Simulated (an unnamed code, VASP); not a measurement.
# YB6 in two plane-wave programs

Wanted: the spread between two codes on one cell, functional and k mesh. The cell is a member of a volume series, scaled by 0.94 from a relaxed one, so a pressure remains.

Main program and level: unnamed code; plane waves, with VASP 6.6.1 beside it; single point at r2SCAN with rVV10.

## (1) Set-up

It takes space group Pm-3m (No. 221, cubic). The conventional cell has a = 4.004 Å, b = 4.004 Å, c = 4.004 Å, α = 90.00°, β = 90.00°, γ = 90.00°. Nearest to Y lie 24 B at 2.94 Å. B has 6 B at 1.59 to 2.41 Å and 4 Y at 2.94 Å nearest. Farther neighbours are not listed.

## (2) VASP: single point, r2SCAN with rVV10, volume scaled by 0.94

A single point gives forces, pressure and levels at one fixed geometry, so differences don't come from the geometry; what else differs is listed under the comparison.

Lines of VASP's logs that name or quote its potential files are left out.

INCAR reads:

```
SYSTEM = YB6
PREC = Accurate
ENCUT = 420
EDIFF = 1E-06
NELM = 100
ISMEAR = 0
SIGMA = 0.05
LREAL = .FALSE.
ALGO = Normal
METAGGA = R2SCAN
LUSE_VDW = .TRUE.
IVDW_NL = 2
BPARAM = 11.95
CPARAM = 0.0093
LASPH = .TRUE.
NBANDS = 21
LORBIT = 11
LWAVE = .FALSE.
LCHARG = .FALSE.
KPAR = 4
ISIF = 2
```

POSCAR reads:

```
YB6
1.0
    4.0040869598      0.0000000000      0.0000000000
    0.0000000000      4.0040869598      0.0000000000
    0.0000000000      0.0000000000      4.0040869598
Y B
1 6
Direct
    0.0000000000      0.0000000000      0.0000000000
    0.1988345400      0.5000000000      0.5000000000
    0.5000000000      0.1988345400      0.5000000000
    0.8011654600      0.5000000000      0.5000000000
    0.5000000000      0.8011654600      0.5000000000
    0.5000000000      0.5000000000      0.1988345400
    0.5000000000      0.5000000000      0.8011654600
```

KPOINTS reads:

```
Automatic mesh
0
Gamma
7 7 7
0 0 0
```

The projector-augmented-wave data sets are Y_sv and B (PBE family, release 64).

Launch:

```
$ mpirun -np 4 vasp_std
```

Numbers of over 12 decimals in the logs are rounded to 6 here.

Log:

```text
[banner, memory and clock lines left out]
running    4 mpi-ranks, on    1 nodes
 distrk:  each k-point on    1 cores,    4 groups
 distr:  one band on    1 cores,    1 groups

 POSCAR found type information on POSCAR Y B
 POSCAR found :  2 types and       7 ions
|                                                                             |
|               ----> ADVICE to this user running VASP <----                  |
|                                                                             |
|     You have switched on vdW-DFT.                                           |
|     This routine was written and supplied by Jiri Klimes. We recommend      |
|     that you carefully read and cite the following publications:            |
|       J. Klimes, D.R. Bowler, A. Michelides                                 |
|          J. Phys.: Cond Matt. 22 022201 (2010)                              |
|       J. Klimes, D.R. Bowler, A. Michelides                                 |
|          Phys. Rev. B. 83, 195131 (2011)                                    |
|     and references therein.                                                 |
|                                                                             |

|                                                                             |
|               ----> ADVICE to this user running VASP <----                  |
|                                                                             |
|     You enforced a specific xc type in the INCAR file but a different       |
|     [... a line on the potential file left out ...]
|     I HOPE YOU KNOW WHAT YOU ARE DOING!                                     |
|                                                                             |

 LDA part: xc-table for (None), standard interpolation
 POSCAR, INCAR and KPOINTS ok, starting setup
 FFT: planning ... GRIDC
 FFT: planning ... GRID_SOFT
 FFT: planning ... GRID
 WAVECAR not read
 entering main loop
       N       E                     dE             d eps       ncg     rms          rms(c)
Total rVV10 correction in eV:      0.2789050    29.9215336
Total rVV10 correction in eV:      0.2789050    29.9215336
Total rVV10 correction in eV:      0.2789050    29.9215336
Total rVV10 correction in eV:      0.2789050    29.9215336
DAV:   1     0.553644583739E+02    0.55364E+02   -0.12885E+04   840   0.113E+03
DAV:   2    -0.763421205400E+02   -0.13171E+03   -0.12656E+03  1099   0.250E+02
DAV:   3    -0.806190887630E+02   -0.42770E+01   -0.42433E+01  1219   0.392E+01
DAV:   4    -0.807210785839E+02   -0.10199E+00   -0.10170E+00  1217   0.499E+00
DAV:   5    -0.807221462444E+02   -0.10677E-02   -0.10673E-02  1130   0.503E-01    0.173E+01
Total rVV10 correction in eV:      0.3098345    29.9215334
Total rVV10 correction in eV:      0.3098345    29.9215334
Total rVV10 correction in eV:      0.3098345    29.9215334
Total rVV10 correction in eV:      0.3098345    29.9215334
DAV:   6    -0.679607317686E+02    0.12761E+02   -0.11359E+01  1094   0.234E+01    0.140E+01
Total rVV10 correction in eV:      0.3366920    29.9215335
Total rVV10 correction in eV:      0.3366920    29.9215335
Total rVV10 correction in eV:      0.3366920    29.9215335
Total rVV10 correction in eV:      0.3366920    29.9215335
DAV:   7    -0.670609426582E+02    0.89979E+00   -0.70357E+00  1164   0.140E+01    0.117E+01
Total rVV10 correction in eV:      0.3326780    29.9215335
Total rVV10 correction in eV:      0.3326780    29.9215335
Total rVV10 correction in eV:      0.3326780    29.9215335
Total rVV10 correction in eV:      0.3326780    29.9215335
DAV:   8    -0.672773024852E+02   -0.21636E+00   -0.20830E+00  1037   0.773E+00    0.170E+00
Total rVV10 correction in eV:      0.3428511    29.9215335
Total rVV10 correction in eV:      0.3428511    29.9215335
Total rVV10 correction in eV:      0.3428511    29.9215335
Total rVV10 correction in eV:      0.3428511    29.9215335
DAV:   9    -0.670619878826E+02    0.21531E+00   -0.80830E-01  1012   0.472E+00    0.351E-01
Total rVV10 correction in eV:      0.3414044    29.9215335
Total rVV10 correction in eV:      0.3414044    29.9215335
Total rVV10 correction in eV:      0.3414044    29.9215335
Total rVV10 correction in eV:      0.3414044    29.9215335
DAV:  10    -0.670628938700E+02   -0.90599E-03   -0.45097E-02  1035   0.126E+00    0.746E-01
Total rVV10 correction in eV:      0.3412828    29.9215335
Total rVV10 correction in eV:      0.3412828    29.9215335
Total rVV10 correction in eV:      0.3412828    29.9215335
Total rVV10 correction in eV:      0.3412828    29.9215335
DAV:  11    -0.670630498206E+02   -0.15595E-03   -0.17007E-03  1132   0.238E-01    0.270E-01
Total rVV10 correction in eV:      0.3413098    29.9215335
Total rVV10 correction in eV:      0.3413098    29.9215335
Total rVV10 correction in eV:      0.3413098    29.9215335
Total rVV10 correction in eV:      0.3413098    29.9215335
DAV:  12    -0.670629772803E+02    0.72540E-04   -0.49713E-04  1107   0.129E-01    0.407E-02
Total rVV10 correction in eV:      0.3413382    29.9215335
Total rVV10 correction in eV:      0.3413382    29.9215335
Total rVV10 correction in eV:      0.3413382    29.9215335
Total rVV10 correction in eV:      0.3413382    29.9215335
DAV:  13    -0.670629749457E+02    0.23345E-05   -0.53704E-05  1121   0.478E-02    0.754E-03
Total rVV10 correction in eV:      0.3413515    29.9215335
Total rVV10 correction in eV:      0.3413515    29.9215335
Total rVV10 correction in eV:      0.3413515    29.9215335
Total rVV10 correction in eV:      0.3413515    29.9215335
DAV:  14    -0.670629742400E+02    0.70574E-06   -0.14887E-06   865   0.783E-03
Total rVV10 correction in eV:      0.3413605    29.9215335
Total rVV10 correction in eV:      0.3413605    29.9215335
Total rVV10 correction in eV:      0.3413605    29.9215335
Total rVV10 correction in eV:      0.3413605    29.9215335
Total rVV10 correction in eV:      0.3413605    29.9215335
Total rVV10 correction in eV:      0.3413605    29.9215335
Total rVV10 correction in eV:      0.3413605    29.9215335
Total rVV10 correction in eV:      0.3413605    29.9215335
   1 F= -.67062974E+02 E0= -.67060319E+02  d E =-.531082E-02
```

Parts of OUTCAR (step 2):

```text
ion  position               nearest neighbor table
   1  0.000  0.000  0.000-   2 2.94   3 2.94   4 2.94   5 2.94   2 2.94   3 2.94   4 2.94   5 2.94
                             2 2.94   4 2.94   2 2.94   4 2.94   3 2.94   5 2.94   3 2.94   5 2.94
   2  0.199  0.500  0.500-   4 1.59   3 1.71   5 1.71   6 1.71   7 1.71   1 2.94   1 2.94   1 2.94
                             1 2.94
   3  0.500  0.199  0.500-   5 1.59   4 1.71   2 1.71   6 1.71   7 1.71   1 2.94   1 2.94   1 2.94
                             1 2.94
   4  0.801  0.500  0.500-   2 1.59   3 1.71   5 1.71   6 1.71   7 1.71   1 2.94   1 2.94   1 2.94
                             1 2.94
   5  0.500  0.801  0.500-   3 1.59   2 1.71   4 1.71   6 1.71   7 1.71   1 2.94   1 2.94   1 2.94
                             1 2.94
   6  0.500  0.500  0.199-   7 1.59   3 1.71   4 1.71   5 1.71   2 1.71   1 2.94   1 2.94   1 2.94
                             1 2.94
   7  0.500  0.500  0.801-   6 1.59   3 1.71   4 1.71   5 1.71   2 1.71   1 2.94   1 2.94   1 2.94
                             1 2.94

  LATTYP: Found a simple cubic cell.
 ALAT       =     4.0040869598

 Subroutine GETGRP returns: Found 48 space group operations
 (whereof 48 operations were pure point group operations)

The static configuration has the point symmetry O_h .

 Found     20 irreducible k-points:

   k-points           NKPTS =     20   k-points in BZ     NKDIM =     20   number of bands    NBANDS=     21

   dimension x,y,z NGX =    28 NGY =   28 NGZ =   28
   dimension x,y,z NGXF=    56 NGYF=   56 NGZF=   56

   ENCUT  =  420.0 eV  30.87 Ry    5.56 a.u.   6.69  6.69  6.69*2*pi/ulx,y,z

   NELECT =      29.0000    total number of electrons

 k-points in reciprocal lattice and weights: Automatic mesh
   0.00000000  0.00000000  0.00000000       0.003
   0.14285714  0.00000000  0.00000000       0.017
   0.28571429  0.00000000  0.00000000       0.017
   0.42857143  0.00000000  0.00000000       0.017
   0.14285714  0.14285714  0.00000000       0.035
   0.28571429  0.14285714  0.00000000       0.070
   0.42857143  0.14285714  0.00000000       0.070
   0.28571429  0.28571429  0.00000000       0.035
   0.42857143  0.28571429  0.00000000       0.070
[...]
0.42857143  0.42857143  0.28571429       0.070
   0.42857143  0.42857143  0.42857143       0.023

 average (electrostatic) potential at core
       1 -39.2640       2 -26.8350       3 -26.8350       4 -26.8350       5 -26.8350
       6 -26.8350       7 -26.8350

 E-fermi :   7.3129

 k-point     1 :       0.0000    0.0000    0.0000
  band No.  band energies     occupation
    ...
     10      -0.6307      2.00000
     11      -0.6307      2.00000
     12       4.9990      2.00000
     13       4.9990      2.00000
     14       4.9990      2.00000
     15       8.2962      0.00000
     16       8.2962      0.00000
     17       8.2962      0.00000
     18       8.4479      0.00000
     19       8.4479      0.00000
    ...

 k-point     2 :       0.1429    0.0000    0.0000
  band No.  band energies     occupation
    ...
     11       0.4994      2.00000
     12       4.3867      2.00000
     13       4.3867      2.00000
     14       5.1042      2.00000
     15       6.6497      2.00000
     16       8.6510      0.00000
     17       9.0430      0.00000
     18       9.0430      0.00000
     19      10.2376      0.00000
     20      10.3984      0.00000
    ...

 k-point     3 :       0.2857    0.0000    0.0000
  band No.  band energies     occupation
    ...
     11       2.1347      2.00000
     12       3.4633      2.00000
     13       3.4633      2.00000
     14       5.2681      2.00000
     15       5.3770      2.00000
     16       9.0693      0.00000
     17       9.0693      0.00000
     18       9.1859      0.00000
     19       9.6848      0.00000
     20      11.1205      0.00000
    ...

  Total        5.0664608      5.0664608      5.0664608      0.0000000      0.0000000     -0.0000000
  in kB      126.4459046    126.4459046    126.4459046      0.0000000      0.0000000     -0.0000000
  external PRESSURE =     126.4459046 kB  Pullay stress =       0.0000000 kB

  energy-cutoff  :      420.00
  volume of cell :       64.20
      direct lattice vectors                 reciprocal lattice vectors
     4.004086960  0.000000000  0.000000000     0.249744826  0.000000000  0.000000000
     0.000000000  4.004086960  0.000000000     0.000000000  0.249744826  0.000000000
     0.000000000  0.000000000  4.004086960     0.000000000  0.000000000  0.249744826

 POSITION                                       TOTAL-FORCE (eV/Angst)
 -----------------------------------------------------------------------------------
      0.00000      0.00000      0.00000         0.000000      0.000000      0.000000
      0.79615      2.00204      2.00204        -0.256437     -0.000000     -0.000000
      2.00204      0.79615      2.00204         0.000000     -0.256437     -0.000000
      3.20794      2.00204      2.00204         0.256437      0.000000      0.000000
      2.00204      3.20794      2.00204         0.000000      0.256437      0.000000
      2.00204      2.00204      0.79615         0.000000     -0.000000     -0.256437
      2.00204      2.00204      3.20794         0.000000      0.000000      0.256437
 -----------------------------------------------------------------------------------
    total drift:                                0.000000      0.000000      0.000000

  FREE ENERGIE OF THE ION-ELECTRON SYSTEM (eV)
  ---------------------------------------------------
  free  energy   TOTEN  =       -67.0629742400 eV

  energy  without entropy=      -67.0576634152  energy(sigma->0) =      -67.06031883

 total charge
# of ion       s       p       d       f       tot
--------------------------------------------------
    1        2.100   6.216   0.907   0.067   9.290
    2        0.735   1.472   0.000   0.000   2.207
    3        0.735   1.472   0.000   0.000   2.207
    4        0.735   1.472   0.000   0.000   2.207
    5        0.735   1.472   0.000   0.000   2.207
    6        0.735   1.472   0.000   0.000   2.207
    7        0.735   1.472   0.000   0.000   2.207
--------------------------------------------------
tot          6.511  15.048   0.907   0.067  22.533

[... 3 further parts left out ...]
```

The scan keeps the cell's shape and the fractional positions fixed.

## (3) the unnamed code: single point, r2SCAN with rVV10, volume scaled by 0.94

The unnamed code runs on its default PAW (the set named soft_2) files.

The same cell, functional, mesh and smearing now go to the unnamed code, which takes its cutoff from its data sets.

input.yaml reads:

```yaml
crystal:
  lattice:
    - [4.0040869598, 0.0, 0.0]
    - [0.0, 4.0040869598, 0.0]
    - [0.0, 0.0, 4.0040869598]
  atoms:
    - { symbol: "Y", position: [0.0, 0.0, 0.0] }
    - { symbol: B, position: [0.19883454, 0.5, 0.5] }
    - { symbol: B, position: [0.5, 0.19883454, 0.5] }
    - { symbol: B, position: [0.80116546, 0.5, 0.5] }
    - { symbol: B, position: [0.5, 0.80116546, 0.5] }
    - { symbol: B, position: [0.5, 0.5, 0.19883454] }
    - { symbol: B, position: [0.5, 0.5, 0.80116546] }
hamiltonian:
  xc: r2scan
  pseudopotentials: { kind: paw }
  dispersion: rvv10
kpoints:
  mp_grid: { grid: [7, 7, 7] }
scf:
  occupations: { method: gaussian, width: 0.05 }
  n_extra_bands: 5
output:
  forces: true
  stress: true
  eigenvalues: true
```

Launch:

```
$ dft run input.yaml --threads 4 --pin off --max-ram 9216MiB --backend cpu --events-out ev --progress --plain --runs-dir out
```

Log:

```text
scf.n_extra_bands = 5 over 15 filled bands (N_el = 29.0): the run solves 20 bands
Engine: dft, x86_64-unknown-linux-gnu
Pseudopotentials: kind: paw
Pseudopotential: Y, paw, valence charge 11, recommended cutoff 500 eV (meta_gga), Y.paw
Pseudopotential: B, paw, valence charge 3, recommended cutoff 500 eV (meta_gga), B.paw
Functional definition: r2SCAN+rVV10
  parameter k0 = 0.174
  parameter k1 = 0.065
  parameter a1 = 4.9479
  exchange = r2scan_x(k0 = k0, k1 = k1, a1 = a1)
  correlation = r2scan_c + rvv10(11.95, 0.0093)
Crystal: 7 atoms, lattice volume = 64.196 Å³
Basis set: ecut = 500 eV, 1647 PW (Γ), exchange–correlation on 144×144×144 points (64 copies of the dense FFT grid, shifted against one another)
Bands: 20, of which v1, the nominal top of the filled ones, is band 15 counted from 1 (14 counted from 0)
Symmetry: 48 space group operations
Space group: Pm-3m (ITA 221), of the structure as read, at distance tolerance 4.0e-5 Å
k-points: 20 of 343
Non-local potential: Y, projectors of the file, l = 0: 3, l = 1: 2, l = 2: 2, l = 3: 1
Non-local potential: B, projectors of the file, l = 0: 2, l = 1: 2, l = 2: 1
PAW form: soft (Blöchl's): semilocal exchange-correlation on the pseudo side does not see the compensation charge
rVV10 density: all electrons in the spheres
PAW frozen core: Y, regenerated for the run's functional (the file was generated under x = pbe(κ = 0.804, μ = 0.219515), c = pbe(β = 0.066725))
PAW frozen core: B, regenerated for the run's functional (the file was generated under x = pbe(κ = 0.804, μ = 0.219515), c = pbe(β = 0.066725))
PAW one-centre angular grid: Y, 590 points (default); XC on 160 Gauss nodes
PAW one-centre angular grid: B, 302 points (default); XC on 160 Gauss nodes
Initial density: superposition of atomic densities (neutral atoms: chi_scale 0, normalization atom), corrected by the library's trained network
Initial wavefunctions: pseudopotential atomic-orbital guess
Functional: x = r2scan, c = r2scan + rvv10(b = 11.95, C = 0.0093); τ floored in thin density (d = 2e-4 eV/Å³)
SCF iter   1: F=—  HF=-4799.921143 eV  |F-HF|=—  |Δ(HF+E_count)|=         —  Δρ=5.53e-3  dr2=1.09e-2  dr2_τ=1.11e0  ethr=1.77e-3  ⟨swp⟩=6.3  Hψ=2131  notcnv=0
preconditioner: auto → Kerker (q_TF=auto, 2.390 Å⁻¹)  [metal: Δε(μ)=0.029 eV  Ē_g=10.283 eV  σ=0.050 eV  W_gap=0.32  n_scr=18 (ndim 8)  ℏωp=21.2 eV  f_vac=0.000  D(μ)=4.18/eV (n_scr^D=32)]
SCF iter   2: F=—  HF=-4800.032384 eV  |F-HF|=—  |Δ(HF+E_count)|=   1.11e-1  Δρ=4.24e-3  dr2=6.21e-3  dr2_τ=1.31e-4  ethr=3.77e-5  ⟨swp⟩=2.1  Hψ=908  notcnv=0  defer=19
SCF iter   3: F=—  HF=-4800.033124 eV  |F-HF|=—  |Δ(HF+E_count)|=   7.40e-4  Δρ=5.44e-4  dr2=1.42e-4  dr2_τ=1.25e-4  ethr=2.14e-5  ⟨swp⟩=2.3  Hψ=713  notcnv=0  defer=19
SCF iter   4: F=—  HF=-4800.033231 eV  |F-HF|=—  |Δ(HF+E_count)|=   1.08e-4  Δρ=3.28e-4  dr2=3.81e-5  dr2_τ=3.02e-6  ethr=4.89e-7  ⟨swp⟩=2.2  Hψ=652  notcnv=0  defer=19
SCF iter   5: F=—  HF=-4800.033256 eV  |F-HF|=—  |Δ(HF+E_count)|=   2.46e-5  Δρ=5.64e-5  dr2=1.80e-6  dr2_τ=1.54e-7  ethr=1.31e-7  ⟨swp⟩=2.3  Hψ=643  notcnv=0  defer=19
SCF iter   6: F=-4800.033257 eV  HF=-4800.033257 eV  |F-HF|=7.56e-8  |Δ(HF+E_count)|=   1.17e-6  Δρ=1.17e-5  dr2=8.75e-8  dr2_τ=4.07e-9  ethr=3.45e-10  ⟨swp⟩=7.9  Hψ=2210  notcnv=0
SCF 1 converged in 6 iterations: F = -4800.033257 eV  dr2 = 8.75e-8
  greatest PAW one-centre occupation: 0.995 electrons in one spin orbital (limit 2), on the Y atom at site 0 (counted from 0), in its partial waves of l = 0
SCF converged after 6 iterations
Free energy (F): -4800.033257 eV
Harris-Foulkes:  -4800.033257 eV  (|F-HF|=7.56e-8)
Internal energy: -4800.027980 eV  (E = F + TS)
E sigma→0 (E₀):  -4800.030619 eV
Entropy (-TS):   -0.005277 eV (-0.754 meV/atom)
Fermi energy:    12.659755 eV
--- Per-component energies (eV) ---
  E_band       = -36.075749
  E_kinetic    = 617.839474
  E_local      = -638.363570  (includes V_loc(G=0)·N_el)
  E_nonlocal   = 118.037619
  E_hartree    = 194.273300
  E_xc         = -361.579677
  E_vxc        = -479.666332  (∫ρ·V_xc dr)
  E_paw        = -3322.713276  (= ΣΔE_a)
  E_vpaw       = -66.777357  (= ΣTr[D̂ρ^β])
  E_aug_tail   = -0.000006  (compensation charges beyond the density's cutoff)
  E_vtau       = 24.305314  (kinetic-family band-sum trace: ∫τ·v_τ [+ j·A + Jᵃ·Aᵃ] dr)
  E_ewald      = -1407.257238
  E_core_change = -0.264606  (= ΣΔE_core)
  E_smearing   = -0.005277  (= −TS)
  E_closure    = -0.000000  (closes the sum)
  Σ components = -4800.033257   (vs F -4800.033257, Δ=0.00e0)
--- Forces (eV/Å), atoms counted from 1 ---
  atom   1  Y     -0.00000000     0.00000000    -0.00000000
  atom   2  B     -0.20394113     0.00000000     0.00000000
  atom   3  B     -0.00000000    -0.20394113    -0.00000000
  atom   4  B      0.20394113    -0.00000000     0.00000000
  atom   5  B      0.00000000     0.20394113    -0.00000000
  atom   6  B     -0.00000000    -0.00000000    -0.20394113
  atom   7  B     -0.00000000    -0.00000000     0.20394113
  max |Σ_I F_I| component: 8.47e-17 eV/Å
--- Stress (GPa, compression-positive) ---
       12.252039      -0.000000       0.000000
        0.000000      12.252039       0.000000
        0.000000       0.000000      12.252039
  P = ⅓ Tr σ = 12.2520 GPa (122.520 kbar)
--- Band table (eV; the first three rows and the last of 20) ---
  k-point 0: bands = [... 11 lower, 10.3503, 10.3503, 10.3503, 13.6520, 13.6520, 13.6520, 13.7856, 13.7856, ... 1 higher]
  k-point 1: bands = [... 11 lower, 9.7396, 9.7396, 10.4557, 11.9973, 13.9890, 14.3972, 14.3972, 15.5830, ... 1 higher]
  k-point 2: bands = [... 11 lower, 8.8185, 8.8185, 10.6158, 10.7292, 14.4148, 14.4148, 14.5248, 15.0289, ... 1 higher]
  k-point 19: bands = [... 11 lower, 9.4580, 9.5943, 9.5943, 15.5630, 15.5630, 15.9201, 16.0470, 16.0470, ... 1 higher]
```

It took 1.8 s on 4 threads of Intel Xeon Platinum 8488C (Sapphire Rapids), shared host; peak memory 0.65 GiB.

Reading the cycles: dr2 is the Hartree energy of the density residual (eV), the measure of convergence; HF is the Harris–Foulkes estimate of the energy, which meets the free energy F at convergence.

The run ends at a pressure of 12.25 GPa, with forces up to 0.20 eV/Å.

(Continued in part 2 of 2.)

[Lines on the potential files, build, host, timing and source positions are cut from VASP's logs without a mark.]

[Logs are printed without paths, hosts, clocks, repeated set-up lines and the standing remarks that a program may print on its own settings, such as how far it seeks lower states.]

[Hosts, paths, dates, database ids (printed as entryN), source tags and the programs' standing remarks are cut or masked in the printed files.]
